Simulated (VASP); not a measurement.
MoWSe4:

```
Mo W Se
1.0
     3.27778    0.00000    0.00000
    -1.63889    2.83864    0.00000
     0.00000    0.00000   12.76464
Mo W Se
1 1 4
Cartesian
  0.0000 0.0000 6.3823
  0.0000 1.8924 0.0000
  0.0000 0.0000 1.6853
  0.0000 1.8924 4.7086
  0.0000 1.8924 8.0560
  0.0000 0.0000 11.0793
```

The cell comes from a database or a generator and needn't be the stable form of this composition.

| Property | Result |
| --- | --- |
| Program | VASP 6.6.1 |
| Task | relaxation of cell and atoms |
| Functional | PBE |
| Potentials or basis | VASP PAW PBE potentials, release 64 (Mo_sv, W_sv, Se) |
| Cutoff | 600 eV |
| k mesh | 9 × 9 × 2 |
| Occupations | gaussian, width 0.02 eV |
| Spin | no spin polarisation |

At the start: pressure 4.2 GPa; volume 19.79 Å³/atom.

**Question.** Where does the relaxation end?

**Answer.** Over 43 steps the energy falls by 28.5 meV/atom and the volume is 23.90 Å³/atom (+20.7 %); space group P-6m2 (No. 187, to 0.05 Å).

Step by step:
```tsv
step	energy change (eV)	largest force (eV/Å)	pressure (GPa)	volume (Å³)
1	0.0000	0.0397	4.24	118.77
3	-0.0462	0.4487	0.00	122.41
5	-0.0791	0.0923	-0.01	125.19
7	-0.1426	0.0350	0.66	129.25
9	-0.1504	0.2124	1.96	132.94
11	-0.1633	0.1515	0.02	136.48
13	-0.1654	0.1109	0.06	136.62
15	-0.1681	0.0295	-0.12	137.58
17	-0.1682	0.0045	0.04	137.47
19	-0.1684	0.0147	0.08	137.52
21	-0.1684	0.0227	0.09	137.55
23	-0.1686	0.0356	0.02	137.81
25	-0.1687	0.0950	-0.36	138.98
27	-0.1688	0.0694	-0.19	138.52
29	-0.1691	0.0627	-0.19	138.76
31	-0.1700	0.0357	-0.15	139.71
33	-0.1706	0.0157	-0.04	141.33
35	-0.1706	0.0247	-0.02	141.58
37	-0.1711	0.0086	-0.04	142.55
39	-0.1711	0.0037	-0.02	143.12
41	-0.1711	0.0078	-0.03	143.37
43	-0.1711	0.0026	0.00	143.37
```

Final structure:
```xyz
6
Lattice="3.3223 0.0000 0.0000 -1.6611 2.8772 0.0000 0.0000 0.0000 14.9990" Properties=species:S:1:pos:R:3 pbc="T T T"
Mo    0.0000    0.0000    7.4995
W     0.0000    1.9181    0.0000
Se    0.0000    0.0000    1.6801
Se    0.0000    1.9181    5.8291
Se    0.0000    1.9181    9.1699
Se    0.0000    0.0000   13.3189
```

Caveat: the volume moved by over 15 % at a fixed basis, so the end points are rough; this functional lacks dispersion, which binds the layers, so the pressure and a relaxed spacing across them are unreliable, and here the layers came unbound.

Cost: the PBE cell relaxation behind this (6 atoms in its input) took 35 min of wall time on one MPI rank of AMD EPYC 9R45 (Zen 5). The command was `mpirun -np 1 vasp_std > vasp.out`. The host was shared with other jobs.
